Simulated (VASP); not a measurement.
# YN (Fm-3m) in VASP: notebook

One crystal, YN, is run at these levels: PBE; tasks: G0W0 quasiparticle levels.

Program: VASP 6.6.1. These are calculated values, not measurements. Logs are shortened: lines on timing, memory, paths and dates and some standing lists are left out, and cuts for length are marked.

## 1. Starting point

The structure is cubic, space group Fm-3m (No. 225). The conventional cell has a = 4.877 Å, b = 4.877 Å, c = 4.877 Å, α = 90.00°, β = 90.00°, γ = 90.00°. Around Y (site symmetry m-3m) lie 6 N at 2.44 Å. Around N (site symmetry m-3m) lie 6 Y at 2.44 Å.

## 2. G0W0 quasiparticle levels, PBE

File POSCAR:

```
YN
1.0
    0.0000000000      2.4385000000      2.4385000000
    2.4385000000      0.0000000000      2.4385000000
    2.4385000000      2.4385000000      0.0000000000
Y N
1 1
Direct
    0.0000000000      0.0000000000      0.0000000000
    0.5000000000      0.5000000000      0.5000000000
```

File INCAR.step1:

```
ALGO = Normal
EDIFF = 1E-8
ENCUT = 450
GGA = PE
ISMEAR = 0
LASPH = T
LCHARG = F
LREAL = F
LWAVE = T
NELM = 60
PREC = Accurate
SIGMA = 0.01
```

File INCAR.step2:

```
ALGO = Exact
EDIFF = 1E-8
ENCUT = 450
GGA = PE
ISMEAR = 0
ISTART = 1
LASPH = T
LCHARG = F
LOPTICS = T
LREAL = F
LWAVE = T
NBANDS = 77
NELM = 1
PREC = Accurate
SIGMA = 0.01
```

File INCAR.step3:

```
ALGO = EVGW0
EDIFF = 1E-8
ENCUT = 450
ENCUTGW = 50
GGA = PE
ISMEAR = 0
ISTART = 1
LASPH = T
LCHARG = F
LREAL = F
LWAVE = F
NBANDS = 77
NBANDSGW = 16
NELMGW = 1
NOMEGA = 48
PREC = Accurate
PRECFOCK = Fast
SIGMA = 0.01
```

File KPOINTS:

```
k-points
0
Gamma
  3 3 3
```

Potentials or basis: VASP PAW PBE potentials, release 64 (Y_sv_GW, N_GW).

Run with:

```
$ cat potpaw_PBE.64/Y_sv_GW/POTCAR potpaw_PBE.64/N_GW/POTCAR > POTCAR
$ cp INCAR.step1 INCAR
$ mpirun -np 1 vasp_std > vasp.out
$ cp INCAR.step2 INCAR
$ mpirun -np 1 vasp_std > vasp.out
$ cp INCAR.step3 INCAR
$ mpirun -np 1 vasp_std > vasp.out
```

OUTCAR:

```text
EDIFF = 1E-8
   ENCUT = 450
   ENCUTGW = 50
   GGA = PE
   ISMEAR = 0
   ISTART = 1
   LASPH = T
   LREAL = F
   NELMGW = 1
   PREC = Accurate
   PRECFOCK = Fast

 Found      4 irreducible k-points:

 Following reciprocal coordinates:
            Coordinates               Weight
  0.000000  0.000000  0.000000      1.000000
  0.333333  0.000000  0.000000      8.000000
  0.333333  0.333333  0.000000      6.000000
 -0.333333  0.333333  0.000000     12.000000
   k-points           NKPTS =      4   k-points in BZ     NKDIM =     27   number of bands    NBANDS=     77
   number of dos      NEDOS =    301   number of ions     NIONS =      2
   total plane-waves  NPLWV =  13824
   dimension x,y,z NGX =    24 NGY =   24 NGZ =   24
   dimension x,y,z NGXF=    48 NGYF=   48 NGZF=   48
   ions per type =               1   1
   NGX,Y,Z   is equivalent  to a cutoff of  11.57, 11.57, 11.57 a.u.
   NGXF,Y,Z  is equivalent  to a cutoff of  23.14, 23.14, 23.14 a.u.
 SYSTEM =  unknown system
   PREC   = accura    normal or accurate (medium, high low for compatibility)
   ISTART =      1    job   : 0-new  1-cont  2-samecut
   ICHARG =      0    charge: 1-file 2-atom 10-const
   ISPIN  =      1    spin polarized calculation?
   LNONCOLLINEAR =      F non collinear calculations
   LSORBIT =      F    spin-orbit coupling
   LASPH  =      T    aspherical Exc in radial PAW
   ENCUT  =  450.0 eV  33.07 Ry    5.75 a.u.   5.96  5.96  5.96*2*pi/ulx,y,z
   NELM   =     60;   NELMIN=  2; NELMDL=  0     # of ELM steps
   EDIFF  = 0.1E-07   stopping-criterion for ELM
   LREAL  =      F    real-space projection
   EDIFFG = 0.1E-06   stopping-criterion for IOM
   NSW    =      0    number of steps for IOM
   IBRION =     -1    ionic relax: 0-MD 1-quasi-New 2-CG
   NFREE  =      0    steps in history (QN), initial steepest desc. (CG)
   ISIF   =      0    stress and relaxation
   ISYM   =      3    0-nonsym 1-usesym 2-fastsym
   POTIM  = 0.5000    time-step for ionic-motion
   TEBEG  =    0.0;   TEEND  =   0.0 temperature during run
   PSTRESS=    0.0 pullay stress
   NELECT =      16.0000    total number of electrons
   NUPDOWN=      -1.0000    fix difference up-down
   EMIN   =  10.00;   EMAX   =-10.00  energy-range for DOS
   EFERMI =   0.00;   METHOD = LEGACY
   ISMEAR =     0;   SIGMA  =   0.01  broadening in eV -4-tet -1-fermi 0-gaus
   EFERMI_NEDOS =   21; number of points for ismear=-14 and -15
   IALGO  =     38    algorithm
   IMIX   =      4    mixing-type and parameters
     AMIX     =   0.40;   BMIX     =  1.00
     AMIX_MAG =   1.60;   BMIX_MAG =  1.00
  volume/ion in A,a.u.               =      14.50        97.85
  Fermi-wavevector in a.u.,A,eV,Ry     =   1.342710  2.537353 24.529520  1.802869
  Thomas-Fermi vector in A             =   2.470842
   LORBIT       =      0    0 simple, 1 ext, 2 COOP (PROOUT), +10 PAW based schemes
   GGA     = PE    functional components
   LHFCALC =     T    Hartree Fock is set to
   PRECFOCK=fast      Normal, Fast or Accurate (Low or Medium for compatibility)
   ENCUT4O =  -1.0   cutoff for four orbital integrals eV
   NKREDX  =     1    reduce k-point grid by
   NKREDY  =     1    reduce k-point grid by
   NKREDZ  =     1    reduce k-point grid by
   AEXX    =    1.0000 exact exchange contribution
   HFSCREEN=    0.0000 screening length (either q_TF or 0.3 A-1)
   HFSCREENC=   0.0000 screening length for correlation (either q_TF or 0.3 A-1)
   ENCUTFOCK=  -1.0 apply spherical cutoff to Coloumb kernel
   IVDW    =     0    specifies the selected vdW correction
   LEPSILON=     F    determine dielectric tensor
   LRPA    =     F    only Hartree local field effects (RPA)
   LRPAFORCE           =     F    calculate RPA forces
   ENCUTGW             =  50.0    cutoff for response function in eV
   ENCUTGWSOFT         =  40.0    soft cutoff for Coulomb kernel in GW response function in eV
   ENCUTLF             =  -1.0    cutoff for local field effects
   NELMGW              =     1    number of iterations in solving QP/BSE equation
   NELMHF              =     1    number of iterations in the inner HF iteration
   NKREDLFX            =     1    NKREDLFY  =   1   NKREDLFZ  =   1
 non-spin polarized calculation
 Gauss-broadening in eV      SIGMA  =   0.01
  energy-cutoff  :      450.00
  volume of cell :       29.00
 maximum number of plane-waves:       634
  NGX = 14; NGY = 14; NGZ = 14
   NGX = 11   NGY = 11   NGZ = 11
 maximum number of plane-waves:        26
 NGX is ok and might be reduce to    10

 QP shifts <psi_nk| G(iteration)W_0 |psi_nk>: iteration 1
 for sc-GW calculations column KS-energies equals QP-energies in previous step
 and V_xc(KS)=  KS-energies - (<T + V_ion + V_H > + <T+V_H+V_ion>^1  + <V_x>^1)

 k-point   1 :       0.0000    0.0000    0.0000
  band No.  KS-energies  QP-energies   sigma(KS)   V_xc(KS)     V^pw_x(r,r')   Z            occupation Imag(sigma)

      1     -33.1403     -34.8246     -21.8248     -19.2364     -31.8877       0.6507       2.0000       1.2635
      2     -12.7957     -13.8988     -19.7298     -18.2226     -25.4885       0.7319       2.0000       0.5416
      3     -12.7957     -13.8988     -19.7298     -18.2226     -25.4885       0.7319       2.0000       0.5416
      4     -12.7957     -13.8988     -19.7298     -18.2226     -25.4885       0.7319       2.0000       0.5416
      5      -5.0720      -5.9039     -17.1141     -15.8803     -25.0804       0.6743       2.0000       1.1177
      6       7.8537       8.0088     -16.2961     -16.5049     -20.0026       0.7429       2.0000       0.2567
      7       7.8537       8.0088     -16.2961     -16.5049     -20.0026       0.7429       2.0000       0.2567
      8       7.8537       8.0088     -16.2961     -16.5049     -20.0026       0.7429       2.0000       0.2567
      9      10.8105      11.4323     -11.5075     -12.3052      -6.4931       0.7795       0.0000      -0.2551
     10      10.8105      11.4323     -11.5075     -12.3052      -6.4931       0.7795       0.0000      -0.2551
     11      10.8105      11.4323     -11.5075     -12.3052      -6.4931       0.7795       0.0000      -0.2551
     12      11.9885      12.2850     -11.5871     -11.9661      -6.7181       0.7824       0.0000      -0.2429
     13      12.8113      13.7450     -12.6913     -13.8824      -7.9722       0.7839       0.0000      -0.2315
     14      12.8113      13.7450     -12.6913     -13.8824      -7.9722       0.7839       0.0000      -0.2315
     15      18.5421      18.4066      -8.3130      -8.1455      -2.3117       0.8090       0.0000      -0.7112
     16      31.1484      32.7902     -12.0153     -14.1054      -5.5387       0.7855       0.0000      -1.2789

 k-point   2 :       0.3333    0.0000    0.0000
  band No.  KS-energies  QP-energies   sigma(KS)   V_xc(KS)     V^pw_x(r,r')   Z            occupation Imag(sigma)

      1     -33.0482     -34.7365     -21.8954     -19.3143     -31.9280       0.6541       2.0000       1.2410
      2     -13.6801     -14.7327     -18.9066     -17.4476     -25.2607       0.7214       2.0000       0.7792
      3     -12.8603     -13.9763     -19.6875     -18.1648     -25.4267       0.7329       2.0000       0.5312
      4     -12.8603     -13.9763     -19.6875     -18.1648     -25.4267       0.7329       2.0000       0.5312
      5      -3.7379      -4.5399     -18.1984     -17.0622     -25.6066       0.7058       2.0000       0.9503
      6       4.4756       4.2042     -13.8721     -13.5029     -17.6055       0.7351       2.0000       0.3765
      7       5.9416       5.9375     -15.1147     -15.1091     -18.8774       0.7326       2.0000       0.3057
      8       5.9416       5.9375     -15.1147     -15.1091     -18.8774       0.7326       2.0000       0.3057
      9      11.9935      12.5671     -11.8456     -12.5896      -6.9706       0.7710       0.0000      -0.2836
     10      12.9997      13.8412     -12.3272     -13.4313      -6.9128       0.7621       0.0000      -0.3300
     11      12.9997      13.8412     -12.3272     -13.4313      -6.9128       0.7621       0.0000      -0.3300
     12      15.0480      15.6787     -12.4846     -13.3058      -7.3804       0.7679       0.0000      -0.3715
     13      16.5106      17.8023     -14.3123     -16.0242      -9.0516       0.7545       0.0000      -0.3614
     14      16.5106      17.8023     -14.3123     -16.0242      -9.0516       0.7545       0.0000      -0.3614
     15      21.7567      22.5123     -11.4032     -12.3662      -5.0945       0.7846       0.0000      -0.8644
     16      23.8627      24.5170     -10.6815     -11.4881      -4.5627       0.8112       0.0000      -0.8235

 k-point   3 :       0.3333    0.3333    0.0000
  band No.  KS-energies  QP-energies   sigma(KS)   V_xc(KS)     V^pw_x(r,r')   Z            occupation Imag(sigma)

      1     -33.0191     -34.7156     -21.9271     -19.3409     -31.9419       0.6560       2.0000       1.2393
      2     -13.5139     -14.6246     -19.0984     -17.5638     -25.2122       0.7238       2.0000       0.7064
      3     -13.0458     -14.1537     -19.5343     -18.0101     -25.3779       0.7269       2.0000       0.5849
      4     -13.0458     -14.1537     -19.5343     -18.0101     -25.3779       0.7269       2.0000       0.5849
      5      -4.3725      -5.1452     -17.7043     -16.5809     -25.4921       0.6879       2.0000       1.0354
      6       5.3481       5.1785     -14.8586     -14.6266     -18.8404       0.7311       2.0000       0.3383
      7       7.3371       7.3965     -15.9138     -15.9939     -19.5764       0.7422       2.0000       0.2619
      8       7.3371       7.3965     -15.9138     -15.9939     -19.5764       0.7422       2.0000       0.2619
      9       8.3778       8.6805     -10.6628     -11.0499      -6.1330       0.7820       0.0000      -0.2125
     10      14.0359      15.1224     -13.1102     -14.5076      -8.1815       0.7776       0.0000      -0.2589
     11      14.0810      14.7635     -12.4270     -13.3093      -7.2621       0.7736       0.0000      -0.2907
     12      14.7523      15.8165     -13.1535     -14.5711      -7.4299       0.7508       0.0000      -0.4195
     13      14.7523      15.8165     -13.1535     -14.5711      -7.4299       0.7508       0.0000      -0.4195
     14      18.1951      19.4173     -13.9722     -15.5993      -8.1307       0.7511       0.0000      -0.5799
     15      22.4395      23.1564     -11.1102     -12.0201      -5.1258       0.7879       0.0000      -0.6462
     16      24.3138      24.9603     -10.8065     -11.6246      -4.5165       0.7903       0.0000      -0.8317

 k-point   4 :      -0.3333    0.3333    0.0000
  band No.  KS-energies  QP-energies   sigma(KS)   V_xc(KS)     V^pw_x(r,r')   Z            occupation Imag(sigma)

      1     -32.9879     -34.6895     -21.9512     -19.3688     -31.9563       0.6589       2.0000       1.2321
      2     -13.5386     -14.6159     -19.0591     -17.5697     -25.2671       0.7234       2.0000       0.7276
      3     -13.4134     -14.5376     -19.2177     -17.6667     -25.2020       0.7248       2.0000       0.6687
      4     -12.9876     -14.1060     -19.5904     -18.0557     -25.3788       0.7288       2.0000       0.5574
      5      -3.9481      -4.7036     -18.0355     -16.9502     -25.6596       0.6961       2.0000       0.9830
      6       5.0113       4.8037     -14.2308     -13.9479     -17.9221       0.7339       2.0000       0.3415
      7       6.1095       6.1166     -15.3951     -15.4048     -19.2422       0.7338       2.0000       0.3028
      8       6.1843       6.0408     -14.9197     -14.7260     -18.4953       0.7413       2.0000       0.2829
      9      11.3309      11.9590     -12.1847     -13.0003      -7.5121       0.7702       0.0000      -0.2602
     10      13.3489      14.2254     -13.0158     -14.1796      -7.9779       0.7532       0.0000      -0.3297
     11      14.1590      15.0749     -12.5009     -13.7132      -6.7830       0.7555       0.0000      -0.3864
     12      15.3306      16.4109     -13.5815     -14.9964      -8.2873       0.7635       0.0000      -0.3186
     13      17.3265      18.7549     -14.6984     -16.6048      -9.1847       0.7493       0.0000      -0.4127
     14      20.1011      20.8547     -11.5860     -12.5574      -5.7358       0.7758       0.0000      -0.5586
     15      20.7814      21.6467     -12.0361     -13.1565      -5.7811       0.7723       0.0000      -0.8079
     16      20.8203      21.7098     -12.3062     -13.4698      -6.0424       0.7644       0.0000      -0.7629
```

It took 28 s on 1 thread of AMD EPYC 9R14 (Zen 4), shared host; peak memory 0.15 GiB.

The run converged, but some of its settings lie outside the range that counts as converged, so its numbers aren't taken as properties of the crystal.

Results:

```yaml
Band_gap_on_the_k_mesh_mean-field_level: 0.52 eV, indirect (least direct gap 1.04 eV)
Quasiparticle_gap: 0.67 eV
Least_direct_quasiparticle_gap: 1.28 eV
```

Caveat: the k mesh is coarse (spacing up to 0.74 Å⁻¹), so the values aren't converged; bands, screening cutoff and mesh are small and nothing is extrapolated, so the quasiparticle values aren't converged; an odd mesh through Γ misses points on the zone boundary, where band edges often lie.

(Continued in part 2 of 2.)
